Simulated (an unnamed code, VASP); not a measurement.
# Si54C53 (V_C2): VASP beside the unnamed code

Aim: how closely do two programs agree when they are given the same cell, functional and k mesh? Of the first pair: The structure shown is the start of the unnamed-code relaxation below; VASP solves that cell, so the two are compared at the walk's first step.

Calculated with the unnamed code; plane waves, with VASP 6.6.1 beside it; r2SCAN.

### 1. The starting structure

The cell holds 107 atoms: 54 Si and 53 C. Its edges and angles: a = 9.236 Å, b = 9.236 Å, c = 15.108 Å, α = 90.0°, β = 90.0°, γ = 120.0°. It derives from SiC (SiC (P6_3mc)). Nearest the centre at fractional (0.667, 0.667, 0.374): Si26 at 1.87 Å, Si32 at 1.90 Å, Si50 at 1.90 Å, Si53 at 1.94 Å, C98 at 3.04 Å, C89 at 3.05 Å, C56 at 3.06 Å, C105 at 3.07 Å. The cell carries charge +2.

### 2. The unnamed code: relaxation, r2SCAN

The unnamed code runs on its PAW soft_1 files.

The two programs are compared at the cell with which this relaxation starts, whose forces are those of its first step.

Contents of input.yaml:

```yaml
crystal:
  lattice:
    - [3.07866498, 0.0, 0.0]
    - [-1.53933249, 2.66620208, 0.0]
    - [0.0, 0.0, 15.1078644]
  atoms:
    - { symbol: Si, position: [0.33333333, 0.66666667, 0.8329854] }
    - { symbol: Si, position: [0.66666667, 0.33333333, 0.3329854] }
    - { symbol: Si, position: [0.66666667, 0.33333333, 0.66650102] }
    - { symbol: Si, position: [0.33333333, 0.66666667, 0.16650102] }
    - { symbol: Si, position: [0.0, 0.0, 0.49972248] }
    - { symbol: Si, position: [0.0, 0.0, 0.99972248] }
    - { symbol: C, position: [0.0, 0.0, 0.87436694] }
    - { symbol: C, position: [0.0, 0.0, 0.37436694] }
    - { symbol: C, position: [0.33333333, 0.66666667, 0.70799668] }
    - { symbol: C, position: [0.66666667, 0.33333333, 0.20799668] }
    - { symbol: C, position: [0.66666667, 0.33333333, 0.54152848] }
    - { symbol: C, position: [0.33333333, 0.66666667, 0.04152848] }
  supercell: [3, 3, 1]
  defects: [{ vacancy: 103 }]
total_charge: 2
basis:
  ecutwfc: 500
  xc_grid: 2
hamiltonian:
  xc: r2scan
  pseudopotentials: { kind: paw, paw: { folder: soft_1 } }
kpoints:
  mp_grid: { grid: [1, 1, 1], shift: [0.25, 0.25, 0.25] }
scf:
  occupations: { method: fixed }
  max_iter: 80
output:
  forces: true
  charged_corrections:
    epsilon: [7.09, 7.09, 7.35]
    static_epsilon: [10.43, 10.43, 10.95]
relax:
  f_tol: 0.02
  max_steps: 80
  random_displacement: { amplitude: 0.05, seed: 7417 }
checkpoint:
  write: "../qp2.relax.run"
  compress: false
  write_wavefunctions: true
  write_every: 100000
```

Started as:

```bash
> dft run input.yaml --threads 8 --pin off --max-ram 15073MiB --backend cpu --events-out ev --progress --plain --runs-dir out
```

Numbers of over 12 decimals in the logs are rounded to 6 here.

The program printed:

```text
Engine: dft, aarch64-unknown-linux-gnu
Pseudopotentials: kind: paw
Pseudopotential: Si, paw, valence charge 4, recommended cutoff 500 eV (meta_gga), soft_1/Si.paw
Pseudopotential: C, paw, valence charge 4, recommended cutoff 500 eV (meta_gga), soft_1/C.paw
Functional definition: r2SCAN
  parameter k0 = 0.174
  parameter k1 = 0.065
  parameter a1 = 4.9479
  exchange = r2scan_x(k0 = k0, k1 = k1, a1 = a1)
  correlation = r2scan_c
Crystal: 107 atoms, lattice volume = 1116.095 Å³
Basis set: ecut = 500 eV, 28399 PW (Γ), exchange–correlation on 144×144×240 points (8 copies of the dense FFT grid, shifted against one another)
Bands: 320, of which v1, the nominal top of the filled ones, is band 213 counted from 1 (212 counted from 0)
Symmetry: 1 space group operations
k-points: 1
Non-local potential: Si, projectors of the file, l = 0: 2, l = 1: 2, l = 2: 1
Non-local potential: C, projectors of the file, l = 0: 2, l = 1: 2, l = 2: 1
PAW form: soft (Blöchl's): semilocal exchange-correlation on the pseudo side does not see the compensation charge
PAW frozen core: Si, regenerated for the run's functional (the file was generated under x = pbe(κ = 0.804, μ = 0.219515), c = pbe(β = 0.066725))
PAW frozen core: C, regenerated for the run's functional (the file was generated under x = pbe(κ = 0.804, μ = 0.219515), c = pbe(β = 0.066725))
PAW one-centre angular grid: Si, 302 points (default); XC on 160 Gauss nodes
PAW one-centre angular grid: C, 302 points (default); XC on 219 of its mesh's 2255 points in the sphere
Initial density: superposition of atomic densities (chi_scale 0.1, normalization cell, long waves kept (reshape's long-wave potential 0.14 eV rms))
Initial wavefunctions: pseudopotential atomic-orbital guess
Functional: x = r2scan, c = r2scan; τ floored in thin density (d = 2e-4 eV/Å³)
SCF iter   1: F=—  HF=-47959.264782 eV  |F-HF|=—  |Δ(HF+E_count)|=         —  Δρ=1.34e-1  dr2=2.56e2  dr2_τ=2.75e1  ethr=3.10e-3  ⟨swp⟩=5.0  Hψ=1101  notcnv=0  defer=104
preconditioner: auto → Resta (q_TF=auto, 2.324 Å⁻¹)  ε∞=3.9  [insulator: Δε(μ)=3.205 eV  Ē_g=13.583 eV  n_scr=244 (ndim 8)  ℏωp=22.9 eV  f_vac=0.000  ε∞_Penn≈3.9]
SCF iter   2: F=—  HF=-47894.787979 eV  |F-HF|=—  |Δ(HF+E_count)|=    6.45e1  Δρ=4.87e-2  dr2=2.50e1  dr2_τ=2.97e0  ethr=3.10e-3  ⟨swp⟩=4.0  Hψ=670  notcnv=0  defer=104
SCF iter   3: F=—  HF=-47896.375044 eV  |F-HF|=—  |Δ(HF+E_count)|=    1.59e0  Δρ=1.87e-2  dr2=2.60e0  dr2_τ=8.35e-2  ethr=3.10e-3  ⟨swp⟩=3.0  Hψ=500  notcnv=0  defer=104
SCF iter   4: F=—  HF=-47896.909703 eV  |F-HF|=—  |Δ(HF+E_count)|=   5.35e-1  Δρ=1.78e-3  dr2=5.17e-2  dr2_τ=2.88e-3  ethr=6.09e-4  ⟨swp⟩=3.0  Hψ=437  notcnv=0  defer=104
SCF iter   5: F=—  HF=-47896.909277 eV  |F-HF|=—  |Δ(HF+E_count)|=   4.25e-4  Δρ=5.33e-4  dr2=6.08e-3  dr2_τ=2.11e-4  ethr=1.21e-5  ⟨swp⟩=3.0  Hψ=385  notcnv=0  defer=105
SCF iter   6: F=—  HF=-47896.909239 eV  |F-HF|=—  |Δ(HF+E_count)|=   3.79e-5  Δρ=1.53e-4  dr2=2.60e-4  dr2_τ=1.73e-5  ethr=1.43e-6  ⟨swp⟩=3.0  Hψ=482  notcnv=0  defer=105
SCF iter   7: F=—  HF=-47896.909322 eV  |F-HF|=—  |Δ(HF+E_count)|=   8.28e-5  Δρ=4.73e-5  dr2=4.18e-5  dr2_τ=2.33e-6  ethr=6.10e-8  ⟨swp⟩=2.0  Hψ=430  notcnv=0  defer=105
SCF iter   8: F=-47896.909322 eV  HF=-47896.909322 eV  |F-HF|=2.82e-7  |Δ(HF+E_count)|=   4.58e-7  Δρ=1.00e-5  dr2=1.25e-6  dr2_τ=1.24e-7  ethr=2.35e-9  ⟨swp⟩=4.0  Hψ=910  notcnv=0
SCF 1 converged in 8 iterations: F = -47896.909322 eV  dr2 = 1.25e-6
  greatest PAW one-centre occupation: 0.669 electrons in one spin orbital (limit 2), on the C atom at site 23 (counted from 0), in its partial waves of l = 0
relax step   1: F+E_penalty+E_count = -47896.90932152 eV  Δ(F+E_penalty+E_count) = +0.000e0 eV  max|allowed force component| = 2.581e0 eV/Å  Δτ_max = 0.0000 Å  (8 SCF iters, dr2 threshold 1.00e-5 eV, accepted)
Initial density: handed on by an earlier stage of this run
Initial wavefunctions: those handed on with the density
iter 1 solved again at ethr=2.27e-4 eV; its pass at ethr=3.10e-3 eV (dr2=9.69e-1 eV) is discarded
SCF iter   1: F=—  HF=-47900.157980 eV  |F-HF|=—  |Δ(HF+E_count)|=         —  Δρ=8.40e-3  dr2=9.75e-1  dr2_τ=7.53e-1  ethr=2.27e-4  ⟨swp⟩=1.0  Hψ=1137  notcnv=0  defer=104
preconditioner: auto → Resta (q_TF=auto, 2.324 Å⁻¹)  ε∞=4.2  [insulator: Δε(μ)=1.858 eV  Ē_g=12.751 eV  n_scr=244 (ndim 8)  ℏωp=22.9 eV  f_vac=0.000  ε∞_Penn≈4.2]
SCF iter   2: F=—  HF=-47900.138675 eV  |F-HF|=—  |Δ(HF+E_count)|=   1.93e-2  Δρ=4.56e-3  dr2=2.59e-1  dr2_τ=2.14e-3  ethr=2.27e-4  ⟨swp⟩=2.0  Hψ=343  notcnv=0  defer=105
SCF iter   3: F=—  HF=-47900.099655 eV  |F-HF|=—  |Δ(HF+E_count)|=   3.90e-2  Δρ=8.19e-4  dr2=6.62e-3  dr2_τ=8.55e-4  ethr=6.07e-5  ⟨swp⟩=3.0  Hψ=385  notcnv=0  defer=105
SCF iter   4: F=—  HF=-47900.100404 eV  |F-HF|=—  |Δ(HF+E_count)|=   7.49e-4  Δρ=2.47e-4  dr2=5.99e-4  dr2_τ=5.22e-5  ethr=1.55e-6  ⟨swp⟩=2.0  Hψ=525  notcnv=0  defer=105
[...]
- { symbol: Si, position: [0.221813, 0.110796, 0.332465] }
    - { symbol: Si, position: [0.221602, 0.110851, 0.666788] }
    - { symbol: Si, position: [0.110550, 0.222098, 0.165432] }
    - { symbol: Si, position: [1.2866096527395935e-5, 0.00155148, 0.500102] }
    - { symbol: Si, position: [-3.9734873670267136e-5, -0.000458067, 0.999302] }
    - { symbol: C, position: [0.000278782, -0.00102984, 0.874364] }
    - { symbol: C, position: [-0.00171687, -0.000319378, 0.374567] }
    - { symbol: C, position: [0.111032, 0.221548, 0.708064] }
    - { symbol: C, position: [0.221496, 0.111160, 0.208417] }
    - { symbol: C, position: [0.221716, 0.110839, 0.541280] }
    - { symbol: C, position: [0.111026, 0.221701, 0.041401] }
    - { symbol: Si, position: [0.111141, 0.554660, 0.833155] }
    - { symbol: Si, position: [0.220332, 0.443262, 0.331801] }
    - { symbol: Si, position: [0.221357, 0.443652, 0.667089] }
    - { symbol: Si, position: [0.110559, 0.554769, 0.165451] }
    - { symbol: Si, position: [-0.000600871, 0.333256, 0.500034] }
    - { symbol: Si, position: [3.450831079251926e-5, 0.332616, 0.999245] }
    - { symbol: C, position: [0.000300408, 0.332336, 0.874334] }
    - { symbol: C, position: [-0.000631223, 0.333283, 0.374471] }
    - { symbol: C, position: [0.111014, 0.554939, 0.708035] }
    - { symbol: C, position: [0.221478, 0.444160, 0.207892] }
    - { symbol: C, position: [0.221556, 0.443990, 0.541543] }
    - { symbol: C, position: [0.110984, 0.555023, 0.041404] }
    - { symbol: Si, position: [0.110874, 0.887985, 0.833134] }
    - { symbol: Si, position: [0.222675, 0.779445, 0.331968] }
    - { symbol: Si, position: [0.221689, 0.776936, 0.666876] }
    - { symbol: Si, position: [0.112424, 0.889575, 0.165829] }
    - { symbol: Si, position: [-0.000255326, 0.665467, 0.500502] }
    - { symbol: Si, position: [4.6411075092511744e-6, 0.665716, 0.999346] }
    - { symbol: C, position: [0.000292809, 0.665741, 0.874371] }
    - { symbol: C, position: [-0.00277484, 0.664941, 0.374953] }
    - { symbol: C, position: [0.111035, 0.888333, 0.707531] }
    - { symbol: C, position: [0.221533, 0.777282, 0.208132] }
    - { symbol: C, position: [0.221659, 0.777466, 0.541382] }
    - { symbol: C, position: [0.110391, 0.888160, 0.041793] }
    - { symbol: Si, position: [0.444571, 0.221725, 0.833199] }
    - { symbol: Si, position: [0.553204, 0.109975, 0.331996] }
    - { symbol: Si, position: [0.555643, 0.110862, 0.666895] }
    - { symbol: Si, position: [0.443141, 0.220356, 0.165854] }
    - { symbol: Si, position: [0.332738, -0.000113997, 0.500163] }
    - { symbol: Si, position: [0.333426, -0.000621013, 0.999693] }
    - { symbol: C, position: [0.333537, -0.000953585, 0.874413] }
    - { symbol: C, position: [0.332382, 0.000255196, 0.374538] }
    - { symbol: C, position: [0.444093, 0.221415, 0.707550] }
    - { symbol: C, position: [0.555316, 0.111120, 0.208150] }
    - { symbol: C, position: [0.555171, 0.110968, 0.541415] }
    - { symbol: C, position: [0.444654, 0.222351, 0.041870] }
    - { symbol: Si, position: [0.444425, 0.554729, 0.833404] }
[...]
- { symbol: Si, position: [0.667198, 0.332821, 0.500562] }
    - { symbol: Si, position: [0.666969, 0.332666, 0.999356] }
[...]
- { symbol: C, position: [0.888417, 0.444155, 0.207886] }
    - { symbol: C, position: [0.888558, 0.444126, 0.541617] }
    - { symbol: C, position: [0.777611, 0.555075, 0.041628] }
    - { symbol: Si, position: [0.777876, 0.888170, 0.833390] }
    - { symbol: Si, position: [0.902287, 0.784760, 0.329923] }
    - { symbol: Si, position: [0.888270, 0.777322, 0.667978] }
    - { symbol: Si, position: [0.778048, 0.890249, 0.165322] }
    - { symbol: Si, position: [0.665695, 0.666738, 0.508410] }
    - { symbol: Si, position: [0.666688, 0.665965, 0.999409] }
    - { symbol: C, position: [0.666952, 0.665670, 0.874401] }
    - { symbol: C, position: [0.777688, 0.888381, 0.707927] }
    - { symbol: C, position: [0.885862, 0.776371, 0.208332] }
    - { symbol: C, position: [0.888859, 0.777963, 0.540043] }
    - { symbol: C, position: [0.777609, 0.888293, 0.041550] }
```

Wall time 3.7 min (8 threads of Arm Neoverse N1, shared host); peak memory 3 GiB.

### 3. VASP: single point, r2SCAN, start cell, pair 1

The same cell, functional and mesh now go to VASP, with its own data sets.

Lines of VASP's logs that name or quote its potential files are left out.

Contents of INCAR:

```
SYSTEM = Si54C53
PREC = Accurate
ENCUT = 580
EDIFF = 1E-06
NELM = 120
ISMEAR = 0
SIGMA = 0.01
LREAL = Auto
ALGO = Normal
METAGGA = R2SCAN
LASPH = .TRUE.
NELECT = 426
NBANDS = 288
LORBIT = 11
LWAVE = .FALSE.
LCHARG = .FALSE.
ISIF = 2
ISYM = 0
GGA_COMPAT = .FALSE.
EFERMI = MIDGAP
LMIXTAU = .TRUE.
NCORE = 2
```

Contents of POSCAR:

```
Si54C53
1.0
    9.2359949282      0.0000000000      0.0000000000
   -4.6179974641      7.9986062370      0.0000000000
    0.0000000000      0.0000000000     15.1078644027
Si C
54 53
Direct
    0.1082612072      0.2250884650      0.8343249359
    0.2262631325      0.1153948541      0.3350976594
[... 2 atom lines left out ...]
    0.9997341735      0.9944679112      0.4999185721
[... 2 atom lines left out ...]
    0.2261901364      0.4424082015      0.3336922986
[... 5 atom lines left out ...]
    0.2175439796      0.7732890977      0.3347436054
[... 1 atom line left out ...]
    0.1051914740      0.8853384940      0.1655008235
    0.9985220963      0.6641374563      0.4966987259
[... 2 atom lines left out ...]
    0.5598432904      0.1160569695      0.3312926213
[... 1 atom line left out ...]
    0.4389933374      0.2221415766      0.1664030688
[... 3 atom lines left out ...]
    0.5616101793      0.4461472279      0.3328363206
    0.5592612940      0.4486956719      0.6687268121
    0.4399357724      0.5539885161      0.1642474366
    0.3282827906      0.3291507198      0.5013887336
[... 2 atom lines left out ...]
    0.5498409088      0.7734980091      0.3319640597
    0.5540693817      0.7819854878      0.6675842946
    0.4499682379      0.8899141662      0.1676293838
    0.3300062265      0.6694433807      0.5004165247
[... 2 atom lines left out ...]
    0.8898932061      0.1084818998      0.3356322154
[... 2 atom lines left out ...]
    0.6680022325      0.9954415808      0.5002176217
[... 2 atom lines left out ...]
    0.8828700215      0.4427267570      0.3334037072
[... 1 atom line left out ...]
    0.7826894615      0.5552683641      0.1653268082
    0.6611956952      0.3285242356      0.5007002842
[... 2 atom lines left out ...]
    0.8923361392      0.7826773583      0.3349481346
    0.8905470940      0.7792562623      0.6633348522
    0.7750418867      0.8838006011      0.1645821629
    0.6634041229      0.6649553488      0.5025450850
[... 2 atom lines left out ...]
    0.0001321822      0.9963832449      0.3767916397
[... 2 atom lines left out ...]
    0.2259171032      0.1168803629      0.5403545983
[... 4 atom lines left out ...]
    0.2170585993      0.4446527176      0.2072416006
    0.2192004419      0.4459385666      0.5437687142
[... 2 atom lines left out ...]
    0.0047084750      0.6717063999      0.3729374880
[... 5 atom lines left out ...]
    0.3335964098      0.9949850013      0.3753840946
[... 5 atom lines left out ...]
    0.3370703181      0.3317231679      0.3759531360
[... 1 atom line left out ...]
    0.5523461070      0.4419594983      0.2052080901
    0.5519175523      0.4445445737      0.5439506062
[... 2 atom lines left out ...]
    0.3365665492      0.6719399406      0.3726274508
[... 1 atom line left out ...]
    0.5570131397      0.7826482283      0.2099832852
    0.5547195981      0.7762029804      0.5383258536
[... 2 atom lines left out ...]
    0.6671481238      0.9992333664      0.3776086976
[... 1 atom line left out ...]
    0.8934510414      0.1103489750      0.2092843777
    0.8905677220      0.1102094507      0.5445334814
[... 2 atom lines left out ...]
    0.6637974525      0.3357197392      0.3725811835
[... 1 atom line left out ...]
    0.8831243425      0.4394915684      0.2078061410
    0.8848800787      0.4390777463      0.5430196341
[... 3 atom lines left out ...]
    0.8862550013      0.7715525452      0.2079289909
    0.8845633554      0.7779700382      0.5434352455
    0.7717906277      0.8860980013      0.0405850214
```

Contents of KPOINTS:

```
Points of the shifted mesh
1
Reciprocal
 0.2500000000  0.2500000000  0.2500000000 1
```

Potentials, in the order of the species: Si and C (PBE family, release 64).

Started as:

```bash
> mpirun -np 8 vasp_std
```

The program printed:

```text
[banner, memory and clock lines left out]
running    8 mpi-ranks, on    1 nodes
[...]
|                                                                             |
|               ----> ADVICE to this user running VASP <----                  |
|                                                                             |
|     You enforced a specific xc type in the INCAR file but a different       |
|     [... a line on the potential file left out ...]
|     I HOPE YOU KNOW WHAT YOU ARE DOING!                                     |
|                                                                             |

 LDA part: xc-table for (None), standard interpolation
 POSCAR, INCAR and KPOINTS ok, starting setup
[...]
entering main loop
       N       E                     dE             d eps       ncg     rms          rms(c)
DAV:   1     0.117907039582E+04    0.11791E+04   -0.21477E+05   576   0.151E+03
DAV:   2    -0.104280940330E+04   -0.22219E+04   -0.21023E+04   704   0.255E+02
DAV:   3    -0.120414423620E+04   -0.16133E+03   -0.15954E+03   704   0.638E+01
DAV:   4    -0.120787615696E+04   -0.37319E+01   -0.37158E+01   688   0.106E+01
DAV:   5    -0.120798453897E+04   -0.10838E+00   -0.10820E+00   704   0.169E+00BRMIX: very serious problems
 the old and the new charge density differ
 old charge density:   428.00000 new  426.00000
    0.670E+01
DAV:   6    -0.110496625504E+04    0.10302E+03   -0.29345E+02   664   0.239E+01    0.374E+01
DAV:   7    -0.104806422520E+04    0.56902E+02   -0.22789E+01   704   0.876E+00    0.149E+01
DAV:   8    -0.109973765826E+04   -0.51673E+02   -0.13809E+01   608   0.780E+00    0.107E+01
DAV:   9    -0.107142047137E+04    0.28317E+02   -0.41240E+00   624   0.443E+00    0.491E+00
[...]
DAV:  25    -0.104777489111E+04   -0.59456E-05   -0.31412E-06   432   0.424E-03    0.128E-02
DAV:  26    -0.104777490190E+04   -0.10793E-04   -0.54186E-06   608   0.592E-03    0.825E-03
DAV:  27    -0.104777490168E+04    0.21613E-06   -0.34028E-07   336   0.116E-03
   1 F= -.10477749E+04 E0= -.10477749E+04  d E =0.000000E+00
```

From OUTCAR (step 3):

```text
  FREE ENERGIE OF THE ION-ELECTRON SYSTEM (eV)
  ---------------------------------------------------
  free  energy   TOTEN  =     -1047.7749016839 eV

  energy  without entropy=    -1047.7749016839  energy(sigma->0) =    -1047.77490168
```

The cell is charged against a uniform background.

The run ends at a pressure of -3.55 GPa, with forces up to 3.2 eV/Å.

### 4. Side by side

Known differences besides the potentials themselves: VASP keeps PBE cores, the unnamed code makes them for the functional; fixed occupations in the unnamed code, narrow Gaussian smearing in VASP; the cutoff is 500 eV in the unnamed code and 580 eV in VASP (PREC = Accurate, projectors in real space). Total energies have different zeros and are not compared.

Forces on 9 of the 107 atoms, those with the largest forces and the largest differences (eV/Å; atoms numbered as in POSCAR):

| atom | unnamed code x, y, z | VASP x, y, z |
| --- | --- | --- |
| Si14 | 1.262, 1.848, -2.351 | 1.253, 1.841, -2.339 |
| Si26 | -1.584, -1.276, -1.387 | -1.581, -1.293, -1.386 |
| Si32 | -0.715, 2.221, -0.381 | -0.731, 2.225, -0.392 |
| Si50 | 1.314, -0.026, -1.650 | 1.332, -0.016, -1.648 |
| Si51 | -0.801, -0.288, 2.480 | -0.800, -0.290, 2.465 |
| C68 | -1.968, -1.686, 0.890 | -1.953, -1.691, 0.896 |
| C86 | 0.218, -1.911, 1.428 | 0.212, -1.917, 1.435 |
| C92 | 0.642, -0.497, -0.935 | 0.649, -0.486, -0.919 |
| C106 | 1.010, -0.772, -2.581 | 1.018, -0.761, -2.572 |

The forces differ by 5.6 meV/Å r.m.s., which is 0.6 % of the r.m.s. force of 0.934 eV/Å (both taken over all components). The cell carries a charge of +2 e against a uniform background, so its pressure also hangs on how the neutralising background is counted, and in a defect's cell a gap may be the spacing between its levels.

### 5. The unnamed code: relaxation, r2SCAN

This run makes the geometry at which the two programs are then compared.

The structure compared here is the end of the unnamed-code relaxation.

This is the run of step 2 again, met here at its other cell.

(Continued in part 2 of 2.)

[Lines on the potential files, build, host, timing and source positions are cut from VASP's logs without a mark.]

[Logs are printed without paths, hosts, clocks, repeated set-up lines and the standing remarks that a program may print on its own settings, such as how far it seeks lower states.]

[Hosts, paths, dates, database ids (printed as entryN), source tags and the programs' standing remarks are cut or masked in the printed files.]

[VASP runs that did not converge can be left out without a line of their own.]
